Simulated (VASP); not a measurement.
Runs of VASP 6.6.1 on Zn3Ag4. The cell holds a slab with vacuum, 7 atoms: a = 2.872 Å, b = 2.872 Å, c = 28.253 Å, α = 90.00°, β = 90.00°, γ = 60.01°. 

```tsv
task	level	potentials or basis	cell	k mesh	cutoff (eV)	atoms held fixed (from 0)	gap on the mesh (eV)	largest force (eV/Å)
relaxation of the atoms	PBEsol	VASP PAW PBE potentials, release 64 (Ag, Zn)	atoms relaxed	8 × 8 × 1	520	[0, 4, 1]	none	-
work function	PBE	VASP PAW PBE potentials, release 64 (Ag, Zn)	as given	11 × 11 × 1	520	-	none	(a)
single point	PBE	VASP PAW PBE potentials, release 54 (Ag, Zn)	as given	8 × 8 × 1	600	-	none	0.11
single point	PBE	VASP PAW PBE potentials, release 64 (Ag, Zn)	as given	8 × 8 × 1	600	-	none	0.11
single point	PBE	VASP PAW PBE potentials, release 64 (Ag_GW, Zn_GW)	as given	8 × 8 × 1	600	-	none	0.10
```

Alike in all rows: no spin polarisation; smearing fermi-dirac 0.05 eV.

Q: Fill in the values left out.

A: (a) 0.14.

Caveats: the PAW data sets were made with another functional, which shifts forces and pressure a little (some runs).

A k mesh can miss the band edges, and the runs leave out spin-orbit coupling on Ag.

A gap of «none» marks a metal or a gap under the smearing width.

Time and hardware: 5 timed runs behind this took 4.3 to 31 min of wall time each (median 9.6 min), on one MPI rank of various AMD EPYC and Intel Xeon processors. Among them: PBE single point (3 runs), 7.9 to 22 min each; PBEsol relaxation, 31 min. This isn't a like-for-like benchmark. The hosts were shared with other jobs, which can slow a run.
